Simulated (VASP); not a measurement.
**The (0 0 1) face of InSe in VASP**

How does the (0 0 1) face of InSe behave as a surface? The start is a cell from a database of measured crystal structures.

Program: VASP 6.6.1. Level of theory: PBE; plane waves and PAW (In, Se). Results are calculated unless marked as measured.

The database entry behind the starting cell differs from later determinations by our own check (c about 1.7 % long), so it need not match the best structure at ambient conditions.

## (1) Starting point

Symmetry: P6_3/mmc, No. 194, hexagonal system. The conventional cell has a = 4.050 Å, b = 4.050 Å, c = 16.930 Å, α = 90.00°, β = 90.00°, γ = 120.00°. Nearest to In lie 3 Se at 2.52 Å. Nearest to Se lie 3 In at 2.52 Å. Farther neighbours and most contacts between anions are not listed.

As a file:

```cif
data_structure
_symmetry_space_group_name_H-M 'P6_3/mmc'
_symmetry_Int_Tables_number 194
_cell_length_a 4.0500
_cell_length_b 4.0500
_cell_length_c 16.9300
_cell_angle_alpha 90.000
_cell_angle_beta 90.000
_cell_angle_gamma 120.000
_cell_volume 240.49
loop_
_atom_site_label
_atom_site_type_symbol
_atom_site_symmetry_multiplicity
_atom_site_Wyckoff_symbol
_atom_site_fract_x
_atom_site_fract_y
_atom_site_fract_z
_atom_site_occupancy
In1 In 4 f 0.66667 0.33333 0.84300 1
Se1 Se 4 f 0.66667 0.33333 0.39800 1
```

## (2) The bulk reference

The surface energy counts from the bulk crystal, run with the slab's cutoff and functional on a dense mesh.

File INCAR:

```
SYSTEM = InSe
PREC = Normal
ENCUT = 300
EDIFF = 1E-05
NELM = 120
ISMEAR = 0
SIGMA = 0.05
LREAL = .FALSE.
ALGO = Fast
GGA = PE
NBANDS = 26
LORBIT = 11
LWAVE = .FALSE.
LCHARG = .FALSE.
KPAR = 2
```

File POSCAR:

```
InSe
1.0
    4.0500000000      0.0000000000      0.0000000000
   -2.0250000000      3.5074028853      0.0000000000
    0.0000000000      0.0000000000     16.9300000000
In Se
4 4
Direct
    0.6666666667      0.3333333333      0.8430000000
    0.3333333333      0.6666666667      0.3430000000
    0.6666666667      0.3333333333      0.6570000000
    0.3333333333      0.6666666667      0.1570000000
    0.6666666667      0.3333333333      0.3980000000
    0.3333333333      0.6666666667      0.8980000000
    0.6666666667      0.3333333333      0.1020000000
    0.3333333333      0.6666666667      0.6020000000
```

File KPOINTS:

```
Automatic mesh
0
Gamma
9 9 2
0 0 0
```

Potentials, in the order of the species: In and Se (PBE family, release 64).

Started as:

```console
$ mpirun -np 2 vasp_std
```

Output:

```text
[banner, memory and clock lines left out]
running    2 mpi-ranks, on    1 nodes
 distrk:  each k-point on    1 cores,    2 groups
 distr:  one band on    1 cores,    1 groups

 POSCAR found type information on POSCAR InSe
 POSCAR found :  2 types and       8 ions
 LDA part: xc-table for (Slater+PW92), standard interpolation
 POSCAR, INCAR and KPOINTS ok, starting setup
 FFT: planning ... GRIDC
 FFT: planning ... GRID_SOFT
 FFT: planning ... GRID
 WAVECAR not read
 entering main loop
       N       E                     dE             d eps       ncg     rms          rms(c)
DAV:   1     0.150194495221E+03    0.15019E+03   -0.95219E+03  1248   0.706E+02
DAV:   2    -0.126435998441E+02   -0.16284E+03   -0.15715E+03  1578   0.150E+02
DAV:   3    -0.271996189475E+02   -0.14556E+02   -0.14480E+02  1662   0.501E+01
DAV:   4    -0.274195467119E+02   -0.21993E+00   -0.21939E+00  1576   0.707E+00
DAV:   5    -0.274229832475E+02   -0.34365E-02   -0.34349E-02  1622   0.835E-01    0.114E+01
RMM:   6    -0.264752574525E+02    0.94773E+00   -0.11203E+00  1264   0.353E+00    0.675E+00
RMM:   7    -0.262816494562E+02    0.19361E+00   -0.14478E+00  1304   0.401E+00    0.133E+00
RMM:   8    -0.262455870026E+02    0.36062E-01   -0.19596E-01  1351   0.178E+00    0.280E-01
RMM:   9    -0.262447142626E+02    0.87274E-03   -0.14224E-02  1492   0.583E-01    0.197E-01
RMM:  10    -0.262451589981E+02   -0.44474E-03   -0.29485E-03  1584   0.230E-01    0.915E-02
RMM:  11    -0.262453114591E+02   -0.15246E-03   -0.10359E-03  1487   0.134E-01    0.548E-02
RMM:  12    -0.262452335427E+02    0.77916E-04   -0.30517E-04  1536   0.699E-02    0.285E-02
RMM:  13    -0.262452446824E+02   -0.11140E-04   -0.10253E-04  1491   0.393E-02    0.174E-02
RMM:  14    -0.262452406045E+02    0.40778E-05   -0.18051E-05  1092   0.181E-02
   1 F= -.26245241E+02 E0= -.26244913E+02  d E =-.654540E-03
```

The job ended after 33 s (2 MPI ranks of AMD EPYC 7571, shared host; peak memory 0.32 GiB; 64 s of CPU time).

Lines that name or quote the potential files are left out of all logs, and their timing lines are given in words.

From OUTCAR (step 2):

```text
ion  position               nearest neighbor table
   1  0.667  0.333  0.843-   6 2.52   6 2.52   6 2.52   3 3.15
   2  0.333  0.667  0.343-   5 2.52   5 2.52   5 2.52   4 3.15
   3  0.667  0.333  0.657-   8 2.52   8 2.52   8 2.52   1 3.15
   4  0.333  0.667  0.157-   7 2.52   7 2.52   7 2.52   2 3.15
   5  0.667  0.333  0.398-   2 2.52   2 2.52   2 2.52
   6  0.333  0.667  0.898-   1 2.52   1 2.52   1 2.52
   7  0.667  0.333  0.102-   4 2.52   4 2.52   4 2.52
   8  0.333  0.667  0.602-   3 2.52   3 2.52   3 2.52

  LATTYP: Found a hexagonal cell.
 ALAT       =     4.0500000000
 C/A-ratio  =     4.1802469136

 Subroutine GETGRP returns: Found 24 space group operations
 (whereof 12 operations were pure point group operations)

The static configuration has the point symmetry D_3d.
 The point group associated with its full space group is D_6h.

 Found     24 irreducible k-points:

   k-points           NKPTS =     24   k-points in BZ     NKDIM =     24   number of bands    NBANDS=     26

   dimension x,y,z NGX =    18 NGY =   18 NGZ =   72
   dimension x,y,z NGXF=    36 NGYF=   36 NGZF=  144

   ENCUT  =  300.0 eV  22.05 Ry    4.70 a.u.   5.72  5.72 23.91*2*pi/ulx,y,z

   NELECT =      36.0000    total number of electrons

 k-points in reciprocal lattice and weights: Automatic mesh
   0.00000000  0.00000000  0.00000000       0.006
   0.11111111  0.00000000  0.00000000       0.037
   0.22222222  0.00000000  0.00000000       0.037
   0.33333333  0.00000000  0.00000000       0.037
   0.44444444  0.00000000  0.00000000       0.037
   0.11111111  0.11111111  0.00000000       0.037
   0.22222222  0.11111111  0.00000000       0.074
   0.33333333  0.11111111  0.00000000       0.074
   0.44444444  0.11111111  0.00000000       0.037
[...]
0.33333333  0.22222222  0.50000000       0.074
   0.33333333  0.33333333  0.50000000       0.012

 average (electrostatic) potential at core
       1 -39.7415       2 -39.7415       3 -39.7415       4 -39.7415       5 -55.5688
       6 -55.5688       7 -55.5688       8 -55.5688

 E-fermi :   3.2707

 k-point     1 :       0.0000    0.0000    0.0000
  band No.  band energies     occupation
    ...
     15       0.9639      2.00000
     16       0.9640      2.00000
     17       1.8464      2.00000
     18       2.8289      2.00000
     19       3.1404      1.99977
     20       3.5873      0.00000
     21       4.4275      0.00000
     22       4.7825      0.00000
     23       6.9996      0.00000
     24       6.9996      0.00000
    ...

 k-point     2 :       0.1111    0.0000    0.0000
  band No.  band energies     occupation
    ...
     14       0.6958      2.00000
     15       0.7417      2.00000
     16       0.8108      2.00000
     17       2.3290      2.00000
     18       3.2365      1.66672
     19       3.6749      0.00000
     20       4.1792      0.00000
     21       4.8857      0.00000
     22       5.2101      0.00000
     23       6.5646      0.00000
    ...

 k-point     3 :       0.2222    0.0000    0.0000
  band No.  band energies     occupation
    ...
     14       0.3678      2.00000
     15       0.4590      2.00000
     16       0.5460      2.00000
     17       2.6482      2.00000
     18       2.9992      2.00000
     19       4.5514      0.00000
     20       4.7171      0.00000
     21       4.9723      0.00000
     22       5.2994      0.00000
     23       6.7798      0.00000
    ...

  Total       18.1603638     18.1603638      3.4354546      0.0000000      0.0000000      0.0000000
  in kB      120.9866610    120.9866610     22.8874372      0.0000000      0.0000000      0.0000000
  external PRESSURE =      88.2869198 kB  Pullay stress =       0.0000000 kB

  energy-cutoff  :      300.00
  volume of cell :      240.49
      direct lattice vectors                 reciprocal lattice vectors
     4.050000000  0.000000000  0.000000000     0.246913580  0.142555622  0.000000000
    -2.025000000  3.507402885  0.000000000     0.000000000  0.285111244  0.000000000
     0.000000000  0.000000000 16.930000000     0.000000000  0.000000000  0.059066745

 POSITION                                       TOTAL-FORCE (eV/Angst)
 -----------------------------------------------------------------------------------
      2.02500      1.16913     14.27199        -0.000000      0.000000     -3.137651
     -0.00000      2.33827      5.80699         0.000000      0.000000     -3.137651
      2.02500      1.16913     11.12301        -0.000000      0.000000      3.137651
     -0.00000      2.33827      2.65801         0.000000      0.000000      3.137651
      2.02500      1.16913      6.73814        -0.000000     -0.000000      2.240661
     -0.00000      2.33827     15.20314         0.000000     -0.000000      2.240661
      2.02500      1.16913      1.72686        -0.000000     -0.000000     -2.240661
     -0.00000      2.33827     10.19186         0.000000     -0.000000     -2.240661
 -----------------------------------------------------------------------------------
    total drift:                               -0.000000      0.000000      0.000000

  FREE ENERGIE OF THE ION-ELECTRON SYSTEM (eV)
  ---------------------------------------------------
  free  energy   TOTEN  =       -26.2452406045 eV

  energy  without entropy=      -26.2445860647  energy(sigma->0) =      -26.24491333

 total charge
# of ion       s       p       d       tot
------------------------------------------
    1        1.228   1.379   0.239   2.846
    2        1.228   1.379   0.239   2.846
    3        1.228   1.379   0.239   2.846
    4        1.228   1.379   0.239   2.846
    5        1.462   2.437   0.023   3.923
    6        1.462   2.437   0.023   3.923
    7        1.462   2.437   0.023   3.923
    8        1.462   2.437   0.023   3.923
--------------------------------------------------
tot         10.760  15.266   1.048  27.074

[... 3 further parts left out ...]
```

The k-mesh is coarse for a metal. The data set In keeps the semicore shell frozen, which is cheaper and a little less accurate.

Numbers from this step:

```yaml
electronic_cycles: 14
electrons: 36
free_energy_toten: -26.25 eV
energy_at_zero_smearing: -26.24 eV
fermi_energy: 3.271 eV
labelled_metallic_from_the_levels_on_this_mesh: yes
```

Force by atom:

```
atom  x (eV/Å)  y (eV/Å)  z (eV/Å)  size
 In1      0.00      0.00     -3.14  3.14
 In2      0.00      0.00     -3.14  3.14
 In3      0.00      0.00      3.14  3.14
 In4      0.00      0.00      3.14  3.14
 Se5      0.00      0.00      2.24  2.24
 Se6      0.00      0.00      2.24  2.24
 Se7      0.00      0.00     -2.24  2.24
 Se8      0.00      0.00     -2.24  2.24
```

The bulk cell was not relaxed and keeps forces of up to 3.14 eV/Å. A relaxed slab gains this strain too, so surface energies counted from it come out too low.

Semilocal functionals make gaps too small and can close small ones, so a metal at this level may be a semiconductor in fact.

Energy at zero smearing: -26.24491 eV.

[end of part 1 of 4]

[Lines on the potential files, build, host, timing and source positions are cut from VASP's logs without a mark.]

[Logs are printed without paths, hosts, clocks, repeated set-up lines and the standing remarks that a program may print on its own settings, such as how far it seeks lower states.]

[Hosts, paths, dates, database ids (printed as entryN), source tags and the programs' standing remarks are cut or masked in the printed files.]

[In band tables of VASP the shares of atoms and orbitals are scaled to a sum of 1 inside the atoms' spheres.]

[Runs that stopped without an error message from VASP are left out.]
